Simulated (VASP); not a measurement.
# InP (P1) in VASP: notebook

InP is run at these levels: PBE; tasks: single point.

Everything below comes from runs of VASP 6.6.1. Logs are shortened: lines on timing, memory, paths and dates and some standing lists are left out, and cuts for length are marked.

### 1 The cell of the first run

The typed cell holds 16 atoms: a = 8.512 Å, b = 8.512 Å, c = 8.512 Å, α = 60.00°, β = 60.00°, γ = 60.00°.

### 2 Single point, PBE

Contents of INCAR:

```
SYSTEM = InP
ALGO = Normal
EDIFF = 1E-6
ENCUT = 400
GGA = PE
GGA_COMPAT = .FALSE.
ISIF = 2
ISMEAR = -1
ISYM = -1
LASPH = .TRUE.
LCHARG = .FALSE.
LREAL = Auto
LWAVE = .FALSE.
NBANDS = 86
NELM = 120
PREC = Accurate
SIGMA = 0.0259
```

Contents of KPOINTS:

```
explicit points
4
Reciprocal
  0.25000000   0.25000000   0.25000000 2
  0.25000000   0.25000000   0.75000000 2
  0.25000000   0.75000000   0.25000000 2
  0.25000000   0.75000000   0.75000000 2
```

Contents of POSCAR:

```
InP
1.0
   -6.0190828314     -6.0190828314      0.0000000000
    0.0000000000     -6.0190828314      6.0190828314
   -6.0190828314      0.0000000000      6.0190828314
In P
8 8
Direct
    0.4908420573     -0.0178165018      0.0001412175
   -0.0082260872      0.0003780476      0.0027322269
    0.4493996138      0.4592604185      0.0632635421
   -0.0122791964      0.4923031603     -0.0085357689
    0.4848372388     -0.0586146611      0.5381714442
   -0.0445160845     -0.0332308103      0.5357533847
    0.4797519125      0.4867016424      0.4938916083
   -0.0212385348      0.4721470994      0.5112440859
    0.3389846189      0.3223722873      0.4273406052
    0.8613303962      0.3545548483      0.3835144099
    0.3472829763      0.8578939923      0.3856183849
    0.8580620411      0.8452448060      0.3959763583
    0.3511434481      0.3640942584      0.8701135450
    0.8317097704      0.3646595439      0.8912126897
    0.3486593487      0.8240118368      0.9183865142
    0.8577578420      0.8639951710      0.8990041592
```

Potentials or basis: VASP PAW PBE potentials, release 64 (In_d, P).

The run is started by

```
cat potpaw_PBE.64/In_d/POTCAR potpaw_PBE.64/P/POTCAR > POTCAR
mpirun -np 1 vasp_std > vasp.out
```

OUTCAR:

```text
SYSTEM = InP
   EDIFF = 1E-6
   ENCUT = 400
   GGA = PE
   ISIF = 2
   ISMEAR = -1
   ISYM = -1
   LASPH = .TRUE.
   LREAL = Auto
   NELM = 120
   PREC = Accurate

 ion  position               nearest neighbor table
   1  0.491  0.982  0.000-  16 2.56  13 2.66  15 2.68  11 2.68   6 3.96
   2  0.992  0.000  0.003-  15 2.52  14 2.55  16 2.60  12 2.74
   3  0.449  0.459  0.063-   9 2.53  15 2.54  14 2.68  13 2.73   8 3.91   7 3.93
   4  0.988  0.492  0.991-  13 2.53  16 2.60  14 2.68  10 2.73   6 3.97
   5  0.485  0.941  0.538-  12 2.60  11 2.61  15 2.64   9 2.65
   6  0.955  0.967  0.536-  12 2.50  16 2.54  10 2.71  11 2.73   1 3.96   4 3.97
   7  0.480  0.487  0.494-  11 2.58  13 2.61   9 2.62  10 2.66   3 3.93
   8  0.979  0.472  0.511-   9 2.52  10 2.52  12 2.59  14 2.65   3 3.91
   9  0.339  0.322  0.427-   8 2.52   3 2.53   7 2.62   5 2.65
  10  0.861  0.355  0.384-   8 2.52   7 2.66   6 2.71   4 2.73
  11  0.347  0.858  0.386-   7 2.58   5 2.61   1 2.68   6 2.73
  12  0.858  0.845  0.396-   6 2.50   8 2.59   5 2.60   2 2.74
  13  0.351  0.364  0.870-   4 2.53   7 2.61   1 2.66   3 2.73
  14  0.832  0.365  0.891-   2 2.55   8 2.65   4 2.68   3 2.68
  15  0.349  0.824  0.918-   2 2.52   3 2.54   5 2.64   1 2.68
  16  0.858  0.864  0.899-   6 2.54   1 2.56   4 2.60   2 2.60

IMPORTANT INFORMATION: All symmetrisations will be switched off!
NOSYMM: (Re-)initialisation of all symmetry stuff for point group C_1.

----------------------------------------------------------------------------------------

                                     Primitive cell

  volume of cell :     436.1350

  direct lattice vectors                    reciprocal lattice vectors
    -6.019082831 -6.019082831  0.000000000    -0.083069134 -0.083069134 -0.083069134
     0.000000000 -6.019082831  6.019082831     0.083069134 -0.083069134  0.083069134
    -6.019082831  0.000000000  6.019082831    -0.083069134  0.083069134  0.083069134

  length of vectors
     8.512268573  8.512268573  8.512268573     0.143879961  0.143879961  0.143879961

  position of ions in fractional coordinates (direct lattice)
     0.490842057  0.982183498  0.000141218
     0.991773913  0.000378048  0.002732227
     0.449399614  0.459260419  0.063263542
     0.987720804  0.492303160  0.991464231
     0.484837239  0.941385339  0.538171444
     0.955483915  0.966769190  0.535753385
[... 8 lines left out ...]
     0.348659349  0.824011837  0.918386514
     0.857757842  0.863995171  0.899004159

  ion indices of the primitive-cell ions
   primitive index   ion index
                 1           1
                 2           2
                 3           3
                 4           4
                 5           5
                 6           6
[... 8 lines left out ...]
                15          15
                16          16

----------------------------------------------------------------------------------------

 KPOINTS: explicit points

Read explicit list of k-points.

 Found      4 k-points:

 Following reciprocal coordinates:
            Coordinates               Weight
  0.250000  0.250000  0.250000      0.250000
  0.250000  0.250000  0.750000      0.250000
  0.250000  0.750000  0.250000      0.250000
  0.250000  0.750000  0.750000      0.250000
   k-points           NKPTS =      4   k-points in BZ     NKDIM =      4   number of bands    NBANDS=     86
   number of dos      NEDOS =    301   number of ions     NIONS =     16
   total plane-waves  NPLWV = 175616
   dimension x,y,z NGX =    56 NGY =   56 NGZ =   56
   dimension x,y,z NGXF=   112 NGYF=  112 NGZF=  112
   ions per type =               8   8
   NGX,Y,Z   is equivalent  to a cutoff of  10.94, 10.94, 10.94 a.u.
   NGXF,Y,Z  is equivalent  to a cutoff of  21.87, 21.87, 21.87 a.u.
 SYSTEM =  InP
   PREC   = accura    normal or accurate (medium, high low for compatibility)
   ISTART =      0    job   : 0-new  1-cont  2-samecut
   ICHARG =      2    charge: 1-file 2-atom 10-const
   ISPIN  =      1    spin polarized calculation?
   LNONCOLLINEAR =      F non collinear calculations
   LSORBIT =      F    spin-orbit coupling
   LASPH  =      T    aspherical Exc in radial PAW
   ENCUT  =  400.0 eV  29.40 Ry    5.42 a.u.  13.88 13.88 13.88*2*pi/ulx,y,z
   NELM   =    120;   NELMIN=  2; NELMDL= -5     # of ELM steps
   EDIFF  = 0.1E-05   stopping-criterion for ELM
   LREAL  =      T    real-space projection
   EDIFFG = 0.1E-04   stopping-criterion for IOM
   NSW    =      0    number of steps for IOM
   IBRION =     -1    ionic relax: 0-MD 1-quasi-New 2-CG
   NFREE  =      0    steps in history (QN), initial steepest desc. (CG)
   ISIF   =      2    stress and relaxation
   ISYM   =     -1    0-nonsym 1-usesym 2-fastsym
   POTIM  = 0.5000    time-step for ionic-motion
   TEBEG  =    0.0;   TEEND  =   0.0 temperature during run
   PSTRESS=    0.0 pullay stress
   NELECT =     144.0000    total number of electrons
   NUPDOWN=      -1.0000    fix difference up-down
   EMIN   =  10.00;   EMAX   =-10.00  energy-range for DOS
   EFERMI =   0.00;   METHOD = LEGACY
   ISMEAR =    -1;   SIGMA  =   0.03  broadening in eV -4-tet -1-fermi 0-gaus
   EFERMI_NEDOS =   21; number of points for ismear=-14 and -15
   IALGO  =     38    algorithm
   IMIX   =      4    mixing-type and parameters
     AMIX     =   0.40;   BMIX     =  1.00
     AMIX_MAG =   1.60;   BMIX_MAG =  1.00
  volume/ion in A,a.u.               =      27.26       183.95
  Fermi-wavevector in a.u.,A,eV,Ry     =   1.131502  2.138229 17.419497  1.280297
  Thomas-Fermi vector in A             =   2.268201
   LORBIT       =      0    0 simple, 1 ext, 2 COOP (PROOUT), +10 PAW based schemes
   GGA     = PE    functional components
   LHFCALC =     F    Hartree Fock is set to
   AEXX    =    0.0000 exact exchange contribution
   IVDW    =     0    specifies the selected vdW correction
   LEPSILON=     F    determine dielectric tensor
   LRPA    =     F    only Hartree local field effects (RPA)
 non-spin polarized calculation
  energy-cutoff  :      400.00
  volume of cell :      436.14
 maximum number of plane-waves:      7926
 NGX is ok and might be reduce to    56
   NGX = 27   NGY = 27   NGZ = 27

 number of electron     144.0000018 magnetization

 Free energy of the ion-electron system (eV)
  ---------------------------------------------------
  ext. energy  EPLUGINS =         0.00000000
  ---------------------------------------------------
  free energy    TOTEN  =       -66.49952218 eV

  energy without entropy =      -66.49952218  energy(sigma->0) =      -66.49952218

 E-fermi :   4.8536     XC(G=0):  -8.9478

 val. band max:        4.2536306866   @ k =   0.2500   0.2500   0.2500
 cond. band min:       5.5583714609   @ k =   0.2500   0.2500   0.2500
 fundamental gap:      1.3047407743
 Fermi energy:         4.8536094782

 k-point     1 :       0.2500    0.2500    0.2500
  band No.  band energies     occupation
      1      -9.9311      2.00000
      2      -9.8916      2.00000
      3      -9.8745      2.00000
      4      -9.8675      2.00000
      5      -9.8136      2.00000
      6      -9.7957      2.00000
[... 76 lines left out ...]
     83       7.3238      0.00000
     84       8.4178      0.00000

 k-point     2 :       0.2500    0.2500    0.7500
  band No.  band energies     occupation
      1      -9.9216      2.00000
      2      -9.8826      2.00000
      3      -9.8787      2.00000
      4      -9.8501      2.00000
      5      -9.8198      2.00000
      6      -9.7896      2.00000
[... 76 lines left out ...]
     83       8.3051      0.00000
     84       8.3694      0.00000

 k-point     3 :       0.2500    0.7500    0.2500
  band No.  band energies     occupation
      1      -9.9262      2.00000
      2      -9.8837      2.00000
      3      -9.8697      2.00000
      4      -9.8436      2.00000
      5      -9.8284      2.00000
      6      -9.8018      2.00000
[... 76 lines left out ...]
     83       8.3158      0.00000
     84       8.4477      0.00000

 k-point     4 :       0.2500    0.7500    0.7500
  band No.  band energies     occupation
      1      -9.9287      2.00000
      2      -9.8784      2.00000
      3      -9.8689      2.00000
      4      -9.8472      2.00000
      5      -9.8295      2.00000
      6      -9.7981      2.00000
[... 76 lines left out ...]
     83       8.2474      0.00000
     84       8.4982      0.00000
 [bands above 84 left out]

------------------------ aborting loop because EDIFF is reached ----------------------------------------

  FORCE on cell =-STRESS in cart. coord.  units (eV):
  Direction    XX          YY          ZZ          XY          YZ          ZX
  --------------------------------------------------------------------------------------
  -------------------------------------------------------------------------------------
  Total       -4.2086395     -5.2368545     -4.2037034     -0.1066523      0.8578577      1.9066998
  in kB      -15.4607783    -19.2380096    -15.4426452     -0.3917958      3.1514096      7.0044161
  external PRESSURE =     -16.7138111 kB  Pullay stress =       0.0000000 kB

 VOLUME and BASIS-vectors are now :
 -----------------------------------------------------------------------------
  energy-cutoff  :      400.00
  volume of cell :      436.14
      direct lattice vectors                 reciprocal lattice vectors
    -6.019082831 -6.019082831  0.000000000    -0.083069134 -0.083069134 -0.083069134
     0.000000000 -6.019082831  6.019082831     0.083069134 -0.083069134  0.083069134
    -6.019082831  0.000000000  6.019082831    -0.083069134  0.083069134  0.083069134

 POSITION                                       TOTAL-FORCE (eV/Angst)
 -----------------------------------------------------------------------------------
     -2.95527     -8.86626      5.91269         0.209268      0.514629      0.539528
     -5.98601     -5.97184      0.01872        -0.057144      0.621502      0.470278
     -3.08576     -5.46930      3.14512         0.255601     -0.023791     -1.032682
    -11.91288     -8.90839      8.93092        -0.074506      0.889205      0.234841
     -6.15757     -8.58455      8.90557         0.189323      0.157130     -0.065505
     -8.97588    -11.57020      9.04381        -0.140848     -1.241221      0.060472
[... 8 lines left out ...]
     -7.62645     -7.05840     10.48764         0.043095     -1.067764      0.076933
    -10.57410    -10.36337     10.61164         0.013151      0.201943     -0.193692
 -----------------------------------------------------------------------------------
    total drift:                               -0.001409     -0.000194     -0.006840

  FREE ENERGIE OF THE ION-ELECTRON SYSTEM (eV)
  ---------------------------------------------------
  free  energy   TOTEN  =       -66.4995221824 eV

  energy  without entropy=      -66.4995221824  energy(sigma->0) =      -66.49952218
```

It took 2.6 min on 1 thread of Intel Xeon 6975P-C (Granite Rapids), shared host; peak memory 0.41 GiB.

What came out:

```yaml
Free_energy: -66.4995 eV
Pressure: -1.7 GPa
Largest_force: 1.251 eV/Å
Band_gap_on_the_k_mesh: 1.30 eV
```

Forces on the atoms (eV/Å):
```
In   0.209  0.515  0.540
In  -0.057  0.622  0.470
In   0.256 -0.024 -1.033
In  -0.075  0.889  0.235
In   0.189  0.157 -0.066
In  -0.141 -1.241  0.060
In  -0.324 -0.229  0.033
In   0.071  0.363  0.619
P   -0.427 -0.433 -0.211
P    0.561  0.520 -0.526
P    0.175  0.070  0.050
P    0.570  0.047 -0.333
P   -0.840 -0.076 -0.020
P   -0.224 -0.314  0.298
P    0.043 -1.068  0.077
P    0.013  0.202 -0.194
```

Stress tensor (GPa, compression positive):
```
-1.55 -0.04  0.70
-0.04 -1.92  0.32
 0.70  0.32 -1.54
```

Caveat: the atoms stand as in a frame of molecular dynamics; spin-orbit coupling is left out, which moves the levels of the heavy elements; a shifted mesh leaves out Γ, where band edges can lie; forces of over 1 eV/Å act on the atoms, so gaps and moduli don't describe the material at rest. A k mesh can miss the band edges.

### 3 Single point, PBE

Contents of INCAR:

```
SYSTEM = InP
PREC     = Accurate       ! precision mode
ENCUT    = 400            ! plane-wave cutoff, eV
EDIFF    = 1E-6           ! SCF threshold, eV
ISMEAR   = -1             ! smearing method
SIGMA    = 0.0259         ! smearing width, eV
LREAL    = Auto         
LASPH    = .TRUE.         ! aspherical terms in the spheres
NELM     = 120            ! most SCF steps
ALGO     = Normal         ! electronic algorithm
ISIF     = 2              ! what is computed and relaxed
LWAVE    = .FALSE.        ! write WAVECAR
LCHARG   = .FALSE.        ! write CHGCAR
GGA      = PE             ! functional
NBANDS   = 86             ! bands
GGA_COMPAT= .FALSE.      
ISYM     = -1
```

KPOINTS is that of step 2.

Contents of POSCAR:

```
InP
1.0
   -6.0190828314     -6.0190828314      0.0000000000
    0.0000000000     -6.0190828314      6.0190828314
   -6.0190828314      0.0000000000      6.0190828314
In P
8 8
Direct
    0.4822982307     -0.0421916440      0.0260101089
   -0.0201861319     -0.0084057657      0.0122269459
    0.4656153734      0.4548029287      0.0383642336
   -0.0321439338      0.4957295129      0.0019586040
    0.4483055103     -0.0402800571      0.5565435954
   -0.0428745553     -0.0251618900      0.5022327462
    0.4793877374      0.4608922286      0.5118066301
   -0.0297007875      0.4725602853      0.5080143579
    0.3329717427      0.3392373153      0.4133637250
    0.8464585291      0.3482822979      0.3687222891
    0.3293244262      0.8562430763      0.4055519866
    0.8302424373      0.8452756246      0.3878781976
    0.3402645482      0.3404522844      0.9056973716
    0.8435652312      0.3643531849      0.8817148972
    0.3424297452      0.8252818808      0.9272224949
    0.8575887132      0.8542438514      0.8868290485
```

Potentials or basis: VASP PAW PBE potentials, release 64 (In_d, P).

The run is started by

```
cat potpaw_PBE.64/In_d/POTCAR potpaw_PBE.64/P/POTCAR > POTCAR
mpirun -np 1 vasp_std > vasp.out
```

OUTCAR:

```text
SYSTEM = InP
   PREC = Accurate
   ENCUT = 400
   EDIFF = 1E-6
   ISMEAR = -1
   LREAL = Auto
   LASPH = .TRUE.
   NELM = 120
   ISIF = 2
   GGA = PE
   ISYM = -1

 ion  position               nearest neighbor table
   1  0.482  0.958  0.026-  15 2.59  16 2.61  11 2.65  13 2.66
   2  0.980  0.992  0.012-  15 2.54  14 2.59  12 2.63  16 2.68   5 3.94   6 4.01
   3  0.466  0.455  0.038-  15 2.58  13 2.59   9 2.61  14 2.64
   4  0.968  0.496  0.002-  16 2.49  10 2.56  13 2.60  14 2.61
   5  0.448  0.960  0.557-  15 2.58  11 2.60   9 2.64  12 2.67   2 3.94
   6  0.957  0.975  0.502-  12 2.58  10 2.60  11 2.60  16 2.69   2 4.01
   7  0.479  0.461  0.512-   9 2.56  10 2.56  13 2.74  11 2.75
   8  0.970  0.473  0.508-   9 2.53  12 2.59  14 2.60  10 2.69
   9  0.333  0.339  0.413-   8 2.53   7 2.56   3 2.61   5 2.64
  10  0.846  0.348  0.369-   7 2.56   4 2.56   6 2.60   8 2.69
  11  0.329  0.856  0.406-   6 2.60   5 2.60   1 2.65   7 2.75
  12  0.830  0.845  0.388-   6 2.58   8 2.59   2 2.63   5 2.67
  13  0.340  0.340  0.906-   3 2.59   4 2.60   1 2.66   7 2.74
  14  0.844  0.364  0.882-   2 2.59   8 2.60   4 2.61   3 2.64
[... 144 lines left out ...]
 k-point     1 :       0.2500    0.2500    0.2500
  band No.  band energies     occupation
      1      -9.9033      2.00000
      2      -9.8768      2.00000
      3      -9.8669      2.00000
      4      -9.8298      2.00000
      5      -9.8051      2.00000
      6      -9.7914      2.00000
[... 337 lines left out ...]
     83       8.1887      0.00000
     84       8.4514      0.00000
 [bands above 84 left out]

------------------------ aborting loop because EDIFF is reached ----------------------------------------

  FORCE on cell =-STRESS in cart. coord.  units (eV):
  Direction    XX          YY          ZZ          XY          YZ          ZX
  --------------------------------------------------------------------------------------
  -------------------------------------------------------------------------------------
  Total       -4.5392778     -4.5719276     -4.7651464     -0.4182908      0.7996355      1.9025705
  in kB      -16.6754049    -16.7953465    -17.5051515     -1.5366251      2.9375259      6.9892469
  external PRESSURE =     -16.9919676 kB  Pullay stress =       0.0000000 kB

 VOLUME and BASIS-vectors are now :
 -----------------------------------------------------------------------------
  energy-cutoff  :      400.00
  volume of cell :      436.14
      direct lattice vectors                 reciprocal lattice vectors
    -6.019082831 -6.019082831  0.000000000    -0.083069134 -0.083069134 -0.083069134
     0.000000000 -6.019082831  6.019082831     0.083069134 -0.083069134  0.083069134
    -6.019082831  0.000000000  6.019082831    -0.083069134  0.083069134  0.083069134

 POSITION                                       TOTAL-FORCE (eV/Angst)
 -----------------------------------------------------------------------------------
     -3.05955     -8.66812      5.92168        -0.081479     -0.159431      0.578104
     -5.97118    -11.86607      6.04208         0.340583      0.604869      0.093794
     -3.03349     -5.54007      2.96841        -0.050610      0.109356     -0.332742
     -5.83739     -8.80944      2.99563        -0.271137      0.219886     -0.569370
     -6.04827     -8.47502      9.12652         0.234221     -0.293223     -0.428314
     -8.78400    -11.62865      8.89061        -0.426223      0.047135      0.109976
[... 8 lines left out ...]
     -7.64214     -7.02855     10.54847         0.140485     -0.453741     -0.048230
    -10.49980    -10.30366     10.47966         0.625033     -0.389209      0.380485
 -----------------------------------------------------------------------------------
    total drift:                                0.000816     -0.003614     -0.001322

  FREE ENERGIE OF THE ION-ELECTRON SYSTEM (eV)
  ---------------------------------------------------
  free  energy   TOTEN  =       -66.6938351826 eV

  energy  without entropy=      -66.6938351826  energy(sigma->0) =      -66.69383518
```

Run time: 2.3 min. Hardware: 1 thread of Intel Xeon 6975P-C (Granite Rapids), shared host; peak memory 0.42 GiB.

Results:

* Free energy: -66.6938 eV
* Pressure: -1.7 GPa
* Largest force: 1.134 eV/Å
* Band gap on the k mesh: 1.26 eV

Forces in eV/Å, atoms in the order of the input:
```
In  -0.081 -0.159  0.578
In   0.341  0.605  0.094
In  -0.051  0.109 -0.333
In  -0.271  0.220 -0.569
In   0.234 -0.293 -0.428
In  -0.426  0.047  0.110
In   0.038 -0.052  1.133
In   0.458  0.424  0.074
P   -0.224 -0.121 -0.520
P   -0.527 -0.022  0.531
P   -0.327  0.190 -0.736
P    0.059 -0.054  0.278
P    0.133 -0.333 -0.603
P   -0.120  0.282  0.059
P    0.140 -0.454 -0.048
P    0.625 -0.389  0.380
```

Levels at points of the mesh, in eV from the valence-band top:
| k point | band 69 | band 70 | band 71 | band 72 | band 73 | band 74 | band 75 | band 76 |
| --- | --- | --- | --- | --- | --- | --- | --- | --- |
| (0.25, 0.25, 0.25) | -0.73 | -0.65 | -0.11 | 0.00 | 1.26 | 1.48 | 1.93 | 2.06 |

Caveat: the atoms stand as in a frame of molecular dynamics; spin-orbit coupling is left out, which moves the levels of the heavy elements; a shifted mesh leaves out Γ, where band edges can lie; forces of over 1 eV/Å act on the atoms, so gaps and moduli don't describe the material at rest.

(Part 1 of 2 ends here.)
